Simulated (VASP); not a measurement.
# Al36CN34 (a cell with a defect) in VASP: a series of runs

Al36CN34 (a cell with a defect) is run at these levels: PBE; tasks: single point.

Everything below comes from runs of VASP 6.6.1. Logs are shortened: lines on timing, memory, paths and dates and some standing lists are left out, and cuts for length are marked.

## Step 1: The cell of the first run

The cell holds a defect, 71 atoms: a = 9.389 Å, b = 9.389 Å, c = 10.035 Å, α = 90.00°, β = 90.00°, γ = 120.00°.

## Step 2: Single point, PBE

INCAR reads:

```
ALGO = Normal ; EDIFF = 1E-6
ENCUT = 520 ; GGA = PE
ISIF = 2 ; ISMEAR = 0
LASPH = True ; LCHARG = True
LELF = True ; LREAL = Auto
LVHAR = True ; LWAVE = False
NBANDS = 182 ; NELM = 100
PREC = Accurate ; SIGMA = 0.01
```

KPOINTS reads:

```
Automatic mesh
0
Gamma
  1 1 1
  0.25 0.25 0.25
```

POSCAR reads:

```
Al36CN34
1.0
    9.3892708700      0.0000000883      0.0000000000
   -4.6946355115      8.1313470508      0.0000000000
    0.0000000000      0.0000000000     10.0348065900
Al N C
36 34 1
Direct
    0.2198560036      0.1088704138      0.2510664757
    0.1120195820      0.2226131332      0.4993979315
    0.2212264246      0.1097689108      0.7502504034
    0.1106030940      0.2226397582      1.0001548858
    0.2230489998      0.4453828401      0.2511524675
    0.1105753397      0.5548682890      0.5004637326
    0.2214339193      0.4439279566      0.7498757618
    0.1105665657      0.5549061861      1.0000884626
    0.2210557115      0.7765685640      0.2509174642
    0.1102882419      0.8872792636      0.5004367150
    0.2216051499      0.7768938706      0.7500385333
    0.1101868357      0.8874290369      1.0002116168
    0.5552436483      0.1089981242      0.2513977926
    0.4435192417      0.2204597131      0.5010742774
    0.5550947589      0.1097548319      0.7501319057
    0.4439936532      0.2216873708      0.9941659266
    0.5622479054      0.4578849855      0.2525188773
    0.4431372020      0.5543445063      0.5003646273
    0.5550788365      0.4434991163      0.7444428883
    0.4436071239      0.5556548191      0.9968988275
    0.5552847553      0.7779274235      0.2509000569
    0.4431705722      0.8872000216      0.5005506607
    0.5553746998      0.7776459082      0.7498689173
    0.4433376100      0.8875083823      0.9999222957
    0.8884180440      0.1107788101      0.2514049520
    0.7772136229      0.2226603496      0.4995440622
    0.8884803478      0.1104460266      0.7493697737
    0.7782332330      0.2226663927      1.0000477428
    0.8884905677      0.4456656680      0.2511368314
    0.7776379269      0.5544177705      0.5004124038
    0.8889926211      0.4440132753      0.7499881367
    0.7784370167      0.5558826672      0.9972652472
    0.8891600947      0.7778352996      0.2506166450
    0.7767927753      0.8871067151      0.4995021067
    0.8887140103      0.7776790761      0.7499096397
    0.7775094207      0.8889241617      1.0001447420
    0.2202446463      0.1077500950      0.4395535914
    0.1127669110      0.2224937531      0.1908275667
    0.2211115352      0.1105381219      0.9426257972
    0.1112011138      0.2211011527      0.6905866771
    0.2194539046      0.4445441954      0.4406630132
    0.1107862038      0.5549446884      0.1903642322
    0.2206784158      0.4436108341      0.9402704481
    0.1109529480      0.5549083683      0.6909790517
    0.2213278134      0.7769969123      0.4409197810
    0.1117167181      0.8889323815      0.1902992424
    0.2214911122      0.7774019999      0.9406859859
    0.1110691392      0.8882583642      0.6911679313
    0.5534947937      0.1075768641      0.4399289871
    0.5552751604      0.1105570238      0.9423268893
    0.4423963988      0.2177919361      0.6940175135
    0.4434492218      0.5566557159      0.1859989308
    0.5548263262      0.4435445829      0.9401006881
    0.4430612794      0.5560814303      0.6931443928
    0.5541152017      0.7790271078      0.4405185184
    0.4431469611      0.8887990617      0.1901755003
    0.5557333969      0.7788695774      0.9403940752
    0.4440201745      0.8881482608      0.6911825185
    0.8884089304      0.1108971707      0.4409176881
    0.7762650486      0.2226741845      0.1907905289
    0.8885395360      0.1113412559      0.9408719086
    0.7770911365      0.2211999538      0.6906852648
    0.8909435009      0.4445374355      0.4406863892
    0.7801263811      0.5573721841      0.1863619893
    0.8886984993      0.4437315631      0.9403846726
    0.7801904836      0.5562212625      0.6931822455
    0.8906382921      0.7790534222      0.4404123825
    0.7778594381      0.8890878219      0.1908652429
    0.8888517862      0.7789564369      0.9404175508
    0.7776053897      0.8882739671      0.6904142238
    0.5537408870      0.4414768433      0.4405376649
```

Potentials or basis: VASP PAW PBE potentials, release 64 (Al, N, C).

On the command line:

```console
$ cat potpaw_PBE.64/Al/POTCAR potpaw_PBE.64/N/POTCAR potpaw_PBE.64/C/POTCAR > POTCAR
$ mpirun -np 1 vasp_std > vasp.out
```

OUTCAR:

```text
EDIFF = 1E-6
   ENCUT = 520
   GGA = PE
   ISIF = 2
   ISMEAR = 0
   LASPH = True
   LREAL = Auto
   NELM = 100
   PREC = Accurate

 ion  position               nearest neighbor table
   1  0.220  0.109  0.251-  46 1.89  37 1.89  38 1.89   2 3.08  10 3.08  12 3.09  14 3.10   4 3.10
                            33 3.11  25 3.12   9 3.13   5 3.14  13 3.15  16 3.16  17 3.25
   2  0.112  0.223  0.499-  41 1.90  59 1.91  37 1.91  40 1.92   1 3.08   5 3.08  25 3.08   7 3.09
                            27 3.10   3 3.10  18 3.11  14 3.12   6 3.13  10 3.14  26 3.14  34 3.15
   3  0.221  0.110  0.750-  51 1.89  48 1.90  40 1.90  39 1.93  16 3.05  14 3.09  10 3.09  12 3.09
                             4 3.10   2 3.10  35 3.12  11 3.13  27 3.13  19 3.13  15 3.13   7 3.14
   4  0.111  0.223  0.000-  43 1.89  39 1.90  61 1.90  38 1.91   7 3.09   3 3.10  27 3.10  25 3.10
                             5 3.10   1 3.10   8 3.12  28 3.12  20 3.13  36 3.13  16 3.14  12 3.15
   5  0.223  0.445  0.251-  41 1.90  42 1.90  52 1.91  38 1.91  18 3.08   2 3.08   6 3.08   8 3.10
                             4 3.10  20 3.12   9 3.12  21 3.12  17 3.13  25 3.14  29 3.14   1 3.14
   6  0.111  0.555  0.500-  41 1.88  63 1.88  45 1.90  44 1.91  31 3.08   5 3.08   7 3.08   9 3.09
                            29 3.09  11 3.09  22 3.12  10 3.12  30 3.12  26 3.12  18 3.12   2 3.13
   7  0.221  0.444  0.750-  54 1.89  44 1.90  40 1.91  43 1.91  20 3.07   6 3.08  18 3.09   4 3.09
                             2 3.09   8 3.09  31 3.12  11 3.13  27 3.13  23 3.13  19 3.14   3 3.14
   8  0.111  0.555  0.000-  43 1.90  65 1.90  47 1.90  42 1.91  31 3.09  11 3.09   7 3.09   9 3.10
                             5 3.10  29 3.10   4 3.12  28 3.12  32 3.12  20 3.12  24 3.12  12 3.12
   9  0.221  0.777  0.251-  42 1.90  46 1.90  56 1.91  45 1.91  10 3.08   6 3.09  22 3.09  12 3.10
[... 88 lines left out ...]
  70  0.778  0.888  0.690-  35 1.90  27 1.90  23 1.90  34 1.92
  71  0.554  0.441  0.441-  17 1.89  14 1.90  18 1.91  30 1.92

  LATTYP: Found a hexagonal cell.
 ALAT       =     9.3892708700
 C/A-ratio  =     1.0687524866

  Lattice vectors:

 A1 = (   9.3892708700,   0.0000000883,   0.0000000000)
 A2 = (  -4.6946355115,   8.1313470508,   0.0000000000)
 A3 = (   0.0000000000,   0.0000000000,  10.0348065900)

Analysis of symmetry for initial positions (statically):
=====================================================================
 Subroutine PRICEL returns:
 Original cell was already a primitive cell.

 Routine SETGRP: Setting up the symmetry group for a
 hexagonal supercell.

 Subroutine GETGRP returns: Found  1 space group operations
 (whereof  1 operations were pure point group operations)
 out of a pool of 24 trial point group operations.

The static configuration has the point symmetry C_1 .

Analysis of symmetry for dynamics (positions and initial velocities):
[... 244 lines left out ...]
   EFERMI =   0.00;   METHOD = LEGACY
   ISMEAR =     0;   SIGMA  =   0.01  broadening in eV -4-tet -1-fermi 0-gaus
   EFERMI_NEDOS =   21; number of points for ismear=-14 and -15
   IALGO  =     38    algorithm
   IMIX   =      4    mixing-type and parameters
     AMIX     =   0.40;   BMIX     =  1.00
     AMIX_MAG =   1.60;   BMIX_MAG =  1.00
  volume/ion in A,a.u.               =      10.79        72.82
  Fermi-wavevector in a.u.,A,eV,Ry     =   1.173249  2.217119 18.728589  1.376512
  Thomas-Fermi vector in A             =   2.309665
   LORBIT       =      0    0 simple, 1 ext, 2 COOP (PROOUT), +10 PAW based schemes
   GGA     = PE    functional components
   LHFCALC =     F    Hartree Fock is set to
   AEXX    =    0.0000 exact exchange contribution
   IVDW    =     0    specifies the selected vdW correction
   LEPSILON=     F    determine dielectric tensor
   LRPA    =     F    only Hartree local field effects (RPA)
 non-spin polarized calculation
 Gauss-broadening in eV      SIGMA  =   0.01
  energy-cutoff  :      520.00
  volume of cell :      766.13
 maximum number of plane-waves:     20622
 NGX is ok and might be reduce to    70
   NGX = 35   NGY = 35   NGZ = 37

 number of electron     281.9999976 magnetization

 Free energy of the ion-electron system (eV)
  ---------------------------------------------------
  ext. energy  EPLUGINS =         0.00000000
  ---------------------------------------------------
  free energy    TOTEN  =      -521.85659269 eV

  energy without entropy =     -521.85659269  energy(sigma->0) =     -521.85659269

 E-fermi :   6.6800     XC(G=0): -10.7909

 val. band max:        6.6140246973   @ k =   0.5000   0.2500   0.2500
 cond. band min:       9.6745099717   @ k =  -0.2500  -0.2500   0.2500
 fundamental gap:      3.0604852744
 Fermi energy:         6.6799534061

 k-point     1 :       0.2500    0.2500    0.2500
  band No.  band energies     occupation
      1      -8.8664      2.00000
      2      -8.5863      2.00000
      3      -8.5351      2.00000
      4      -8.3900      2.00000
      5      -8.1737      2.00000
      6      -8.0516      2.00000
[... 925 lines left out ...]
    152      11.7774      0.00000
    153      11.9012      0.00000
 [bands above 153 left out]

------------------------ aborting loop because EDIFF is reached ----------------------------------------

  FORCE on cell =-STRESS in cart. coord.  units (eV):
  Direction    XX          YY          ZZ          XY          YZ          ZX
  --------------------------------------------------------------------------------------
  -------------------------------------------------------------------------------------
  Total        1.9057077      3.0109198      3.3765435     -0.7035200     -0.4501846     -0.0382479
  in kB        3.9853227      6.2966041      7.0612170     -1.4712403     -0.9414513     -0.0799861
  external PRESSURE =       5.7810479 kB  Pullay stress =       0.0000000 kB

 VOLUME and BASIS-vectors are now :
 -----------------------------------------------------------------------------
  energy-cutoff  :      520.00
  volume of cell :      766.13
      direct lattice vectors                 reciprocal lattice vectors
     9.389270870  0.000000088  0.000000000     0.106504542  0.061490427  0.000000000
    -4.694635511  8.131347051  0.000000000    -0.000000001  0.122980853  0.000000000
     0.000000000  0.000000000 10.034806590     0.000000000  0.000000000  0.099653141

 POSITION                                       TOTAL-FORCE (eV/Angst)
 -----------------------------------------------------------------------------------
      1.55318      0.88526      2.51940        -0.007062      0.033140      0.019992
      0.00669      1.81014      5.01136        -0.029714      0.012992     -0.002367
      1.56183      0.89257      7.52862         0.024278     -0.013493      0.002853
     -0.00673      1.81036      0.00155        -0.029111      0.014400      0.015379
      0.00336      3.62156      2.52027         0.039847     -0.010488     -0.003802
     -1.56668      4.51183      5.02206        -0.022352      0.009325     -0.001552
[... 63 lines left out ...]
      3.13103      7.22286      6.92817        -0.038205      0.021655      0.002640
      3.12665      3.58980      4.42071         0.041229     -0.013664     -0.000376
 -----------------------------------------------------------------------------------
    total drift:                               -0.018632      0.011116      0.028865

  FREE ENERGIE OF THE ION-ELECTRON SYSTEM (eV)
  ---------------------------------------------------
  free  energy   TOTEN  =      -521.8565926894 eV

  energy  without entropy=     -521.8565926894  energy(sigma->0) =     -521.85659269
```

It took 60 min on 1 thread of Intel Xeon 8259CL, shared host; peak memory 1.1 GiB.

What came out:

- Free energy: -521.8566 eV
- Pressure: 0.6 GPa
- Largest force: 0.089 eV/Å
- Band gap on the k mesh: 3.06 eV

Forces in eV/Å, atoms in the order of the input:
```
Al  -0.007  0.033  0.020
Al  -0.030  0.013 -0.002
Al   0.024 -0.013  0.003
Al  -0.029  0.014  0.015
Al   0.040 -0.010 -0.004
Al  -0.022  0.009 -0.002
Al   0.033 -0.013 -0.003
Al  -0.020  0.014  0.005
Al   0.064 -0.016  0.009
Al  -0.028  0.009  0.003
Al   0.026 -0.019 -0.002
Al  -0.019  0.023 -0.026
Al   0.021 -0.005 -0.019
Al  -0.032  0.003  0.000
Al   0.025 -0.012 -0.001
Al  -0.019  0.024 -0.005
Al  -0.021 -0.004  0.006
Al  -0.032  0.026  0.008
Al   0.021 -0.007  0.008
Al  -0.021  0.018  0.014
Al  -0.017 -0.026 -0.023
Al  -0.028 -0.002 -0.006
Al   0.028 -0.021  0.000
Al  -0.017  0.015  0.027
Al   0.021  0.037 -0.022
Al  -0.027  0.010 -0.008
Al   0.031 -0.015  0.000
Al  -0.026  0.012  0.025
Al   0.042 -0.046  0.008
Al  -0.023  0.018  0.005
Al   0.027 -0.013 -0.002
Al  -0.031  0.005 -0.030
Al  -0.050  0.038  0.062
Al  -0.042  0.016 -0.002
Al   0.024 -0.016 -0.001
Al  -0.034  0.014  0.004
N    0.038 -0.021  0.014
N   -0.048 -0.007  0.005
N    0.026 -0.024 -0.011
N   -0.044  0.024  0.002
N    0.038 -0.020  0.004
N   -0.049  0.023 -0.007
N    0.037 -0.017 -0.007
N   -0.042  0.024  0.003
N    0.036 -0.009  0.003
N    0.023 -0.006 -0.038
N    0.032 -0.020 -0.001
N   -0.038  0.018  0.001
N    0.025  0.005 -0.014
N    0.040 -0.023  0.015
N   -0.039  0.021 -0.009
N   -0.031  0.029  0.023
N    0.027 -0.012 -0.018
N   -0.047  0.024  0.007
N    0.048 -0.018  0.006
N   -0.002  0.019 -0.005
N    0.038 -0.023 -0.010
N   -0.038  0.022  0.008
N    0.037 -0.018  0.006
N   -0.013 -0.014  0.015
N    0.038 -0.021 -0.006
N   -0.045  0.023 -0.002
N    0.030 -0.014 -0.001
N    0.005 -0.051 -0.037
N    0.035 -0.016 -0.002
N   -0.043  0.016 -0.007
N    0.057 -0.018  0.002
N   -0.027  0.012 -0.007
N    0.039 -0.028  0.002
N   -0.038  0.022  0.003
C    0.041 -0.014  0.000
```

Caveat: the k points lie up to 0.77 Å⁻¹ apart.

[end of part 1 of 2]
